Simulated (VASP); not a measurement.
# YSb (Fm-3m) in VASP: a series of runs, part 2 of 2

VASP 6.6.1. Earlier steps stand in the parts before.

## Step 3: Single point, PBEsol, non-collinear spin, zero start, spin-orbit coupling

File INCAR:

```
ALGO = Normal
EDIFF = 1E-7
ENCUT = 520
GGA = PS
GGA_COMPAT = F
ISIF = 2
ISMEAR = -1
LASPH = T
LCHARG = F
LMAXMIX = 4
LNONCOLLINEAR = T
LORBIT = 11
LORBMOM = T
LREAL = F
LSORBIT = T
LWAVE = F
MAGMOM = 0 0 0 0 0 0
NBANDS = 28
NELM = 150
PREC = Accurate
SIGMA = 0.1
```

File KPOINTS:

```
k-points
0
Gamma
  9 9 9
```

File POSCAR:

```
YSb
1.0
    0.0000000000      3.0950000000      3.0950000000
    3.0950000000      0.0000000000      3.0950000000
    3.0950000000      3.0950000000      0.0000000000
Y Sb
1 1
Direct
    0.5000000000      0.5000000000      0.5000000000
    0.0000000000      0.0000000000      0.0000000000
```

Potentials or basis: VASP PAW PBE potentials, release 64 (Y_sv, Sb).

Started as:

```bash
> cat potpaw_PBE.64/Y_sv/POTCAR potpaw_PBE.64/Sb/POTCAR > POTCAR
> mpirun -np 1 vasp_ncl > vasp.out
```

OUTCAR:

```text
EDIFF = 1E-7
   ENCUT = 520
   GGA = PS
   ISIF = 2
   ISMEAR = -1
   LASPH = T
   LNONCOLLINEAR = T
   LORBIT = 11
   LREAL = F
   LSORBIT = T
   NELM = 150
   PREC = Accurate

 ion  position               nearest neighbor table
   1  0.500  0.500  0.500-   2 3.10   2 3.10   2 3.10   2 3.10   2 3.10   2 3.10
   2  0.000  0.000  0.000-   1 3.10   1 3.10   1 3.10   1 3.10   1 3.10   1 3.10

  LATTYP: Found a face centered cubic cell.
 ALAT       =     6.1900000000

  Lattice vectors:

 A1 = (   0.0000000000,   3.0950000000,   3.0950000000)
 A2 = (   3.0950000000,   0.0000000000,   3.0950000000)
 A3 = (   3.0950000000,   3.0950000000,   0.0000000000)

Analysis of symmetry for initial positions (statically):
=====================================================================
 Subroutine PRICEL returns:
 Original cell was already a primitive cell.

 Routine SETGRP: Setting up the symmetry group for a
 face centered cubic supercell.

 Subroutine GETGRP returns: Found 48 space group operations
 (whereof 48 operations were pure point group operations)
 out of a pool of 48 trial point group operations.

The static configuration has the point symmetry O_h .

Analysis of symmetry for dynamics (positions and initial velocities):
=====================================================================
 Subroutine PRICEL returns:
 Original cell was already a primitive cell.

 Routine SETGRP: Setting up the symmetry group for a
 face centered cubic supercell.

 Subroutine GETGRP returns: Found 48 space group operations
 (whereof 48 operations were pure point group operations)
 out of a pool of 48 trial point group operations.

The dynamic configuration has the point symmetry O_h .

Analysis of structural, dynamic, and magnetic symmetry:
=====================================================================
 Subroutine PRICEL returns:
 Original cell was already a primitive cell.

 Routine SETGRP: Setting up the symmetry group for a
 face centered cubic supercell.

 Subroutine GETGRP returns: Found 48 space group operations
 (whereof 48 operations were pure point group operations)
 out of a pool of 48 trial point group operations.

The overall configuration has the point symmetry O_h .

 Subroutine INISYM returns: Found 48 space group operations
 (whereof 48 operations are pure point group operations),
 and found     1 'primitive' translations

----------------------------------------------------------------------------------------

                                     Primitive cell

  volume of cell :      59.2942

  direct lattice vectors                    reciprocal lattice vectors
     0.000000000  3.095000000  3.095000000    -0.161550889  0.161550889  0.161550889
     3.095000000  0.000000000  3.095000000     0.161550889 -0.161550889  0.161550889
[... 896 lines left out ...]
  -------------------------------------------------------------------------------------
  Total       -0.7878400     -0.7878400     -0.7878400     -0.0000000      0.0000000      0.0000000
  in kB      -21.2880880    -21.2880880    -21.2880880     -0.0000000      0.0000000      0.0000000
  external PRESSURE =     -21.2880880 kB  Pullay stress =       0.0000000 kB

 VOLUME and BASIS-vectors are now :
 -----------------------------------------------------------------------------
  energy-cutoff  :      520.00
  volume of cell :       59.29
      direct lattice vectors                 reciprocal lattice vectors
     0.000000000  3.095000000  3.095000000    -0.161550889  0.161550889  0.161550889
     3.095000000  0.000000000  3.095000000     0.161550889 -0.161550889  0.161550889
     3.095000000  3.095000000  0.000000000     0.161550889  0.161550889 -0.161550889

 POSITION                                       TOTAL-FORCE (eV/Angst)
 -----------------------------------------------------------------------------------
      3.09500      3.09500      3.09500        -0.000000      0.000000      0.000000
      0.00000      0.00000      0.00000         0.000000      0.000000      0.000000
 -----------------------------------------------------------------------------------
    total drift:                                0.000000      0.000000      0.000000

  FREE ENERGIE OF THE ION-ELECTRON SYSTEM (eV)
  ---------------------------------------------------
  free  energy   TOTEN  =       -13.8845694077 eV

  energy  without entropy=      -13.8739564787  energy(sigma->0) =      -13.87926294

 orbital moment (x)

 # of ion     p       d       f       tot
 ------------------------------------------------
  1         0.000   0.000  -0.000   0.000
  2         0.000  -0.000   0.000  -0.000
 ------------------------------------------------
            0.000   0.000  -0.000   0.000

 orbital moment (y)

 # of ion     p       d       f       tot
 ------------------------------------------------
  1         0.000  -0.000   0.000  -0.000
  2         0.000   0.000   0.000   0.000
 ------------------------------------------------
            0.000  -0.000   0.000  -0.000

 orbital moment (z)

 # of ion     p       d       f       tot
 ------------------------------------------------
  1         0.000   0.000   0.000   0.000
  2         0.000   0.000   0.000   0.000
 ------------------------------------------------
            0.000   0.000   0.000   0.000

 Spin-Orbit-Coupling matrix elements

 Ion:    1  E_soc:     -0.0999241
 l=   1
     0.0000000    -0.0161036    -0.0161036
    -0.0161036     0.0000000    -0.0161036
    -0.0161036    -0.0161036     0.0000000
 l=   2
     0.0000000     0.0000111     0.0000000     0.0000111    -0.0005617
     0.0000111     0.0000000    -0.0004213     0.0000111    -0.0001404
     0.0000000    -0.0004213     0.0000000    -0.0004213     0.0000000
     0.0000111     0.0000111    -0.0004213     0.0000000    -0.0001404
    -0.0005617    -0.0001404     0.0000000    -0.0001404     0.0000000
 l=   3
     0.0000000     0.0000000     0.0000000     0.0000000     0.0000000     0.0000000     0.0000001
     0.0000000     0.0000000     0.0000000     0.0000000     0.0000000     0.0000000     0.0000000
     0.0000000     0.0000000     0.0000000     0.0000001     0.0000000     0.0000000     0.0000000
     0.0000000     0.0000000     0.0000001     0.0000000     0.0000001     0.0000000     0.0000000
     0.0000000     0.0000000     0.0000000     0.0000001     0.0000000     0.0000000     0.0000000
     0.0000000     0.0000000     0.0000000     0.0000000     0.0000000     0.0000000     0.0000000
     0.0000001     0.0000000     0.0000000     0.0000000     0.0000000     0.0000000     0.0000000

 Ion:    2  E_soc:     -0.1297522
 l=   1
     0.0000000    -0.0216071    -0.0216071
    -0.0216071     0.0000000    -0.0216071
    -0.0216071    -0.0216071     0.0000000
 l=   2
     0.0000000    -0.0000184     0.0000000    -0.0000184     0.0000002
    -0.0000184     0.0000000     0.0000001    -0.0000184     0.0000000
     0.0000000     0.0000001     0.0000000     0.0000001     0.0000000
    -0.0000184    -0.0000184     0.0000001     0.0000000     0.0000000
     0.0000002     0.0000000     0.0000000     0.0000000     0.0000000
 l=   3
     0.0000000     0.0000000     0.0000000     0.0000000     0.0000000     0.0000000     0.0000000
     0.0000000     0.0000000     0.0000000     0.0000000     0.0000000     0.0000000     0.0000000
     0.0000000     0.0000000     0.0000000     0.0000000     0.0000000     0.0000000     0.0000000
     0.0000000     0.0000000     0.0000000     0.0000000     0.0000000     0.0000000     0.0000000
     0.0000000     0.0000000     0.0000000     0.0000000     0.0000000     0.0000000     0.0000000
     0.0000000     0.0000000     0.0000000     0.0000000     0.0000000     0.0000000     0.0000000
     0.0000000     0.0000000     0.0000000     0.0000000     0.0000000     0.0000000     0.0000000

 total charge

# of ion       s       p       d       f       tot
--------------------------------------------------
    1        2.168   6.301   0.941   0.026   9.437
    2        1.117   1.440   0.013   0.000   2.570
--------------------------------------------------
tot          3.285   7.742   0.954   0.026  12.007

 magnetization (x)

# of ion       s       p       d       f       tot
--------------------------------------------------
    1        0.000   0.000   0.000   0.000   0.000
    2        0.000  -0.000   0.000   0.000   0.000
--------------------------------------------------
tot          0.000   0.000   0.000   0.000   0.000

 magnetization (y)

# of ion       s       p       d       f       tot
--------------------------------------------------
    1        0.000   0.000  -0.000   0.000   0.000
    2       -0.000   0.000   0.000   0.000  -0.000
--------------------------------------------------
tot         -0.000   0.000  -0.000   0.000   0.000

 magnetization (z)

# of ion       s       p       d       f       tot
--------------------------------------------------
    1       -0.000  -0.000  -0.000  -0.000  -0.000
    2        0.000  -0.000   0.000   0.000  -0.000
--------------------------------------------------
tot         -0.000  -0.000  -0.000  -0.000  -0.000
```

stdout:

```text
POSCAR found type information on POSCAR Y Sb
 POSCAR found :  2 types and       2 ions
 scaLAPACK will be used
 -----------------------------------------------------------------------------
|                                                                             |
|                                                                             |
|     You enforced a specific xc type in the INCAR file but a different       |
|     I HOPE YOU KNOW WHAT YOU ARE DOING!                                     |
|                                                                             |
 -----------------------------------------------------------------------------

 LDA part: xc-table for (Slater+PW92), standard interpolation
 POSCAR, INCAR and KPOINTS ok, starting setup
 FFT: planning ... GRIDC
 FFT: planning ... GRID_SOFT
 FFT: planning ... GRID
 WAVECAR not read
 entering main loop
```

It took 3.7 min on 1 thread of AMD EPYC 7R13 (Zen 3), shared host; peak memory 0.42 GiB.

Results:

```
Free energy                                           : -13.8846 eV
Pressure                                              : -2.1 GPa
Net moment                                            : 0.00 μB per cell
Valence electrons inside the program's atomic spheres : Y 9.44; Sb 2.57
```

Moments on the atoms (μB; x, y, z):
```
Y   0.00 0.00 0.00
Sb  0.00 0.00 0.00
```

Caveat: the PAW data sets were made with another functional, which shifts forces and pressure a little.
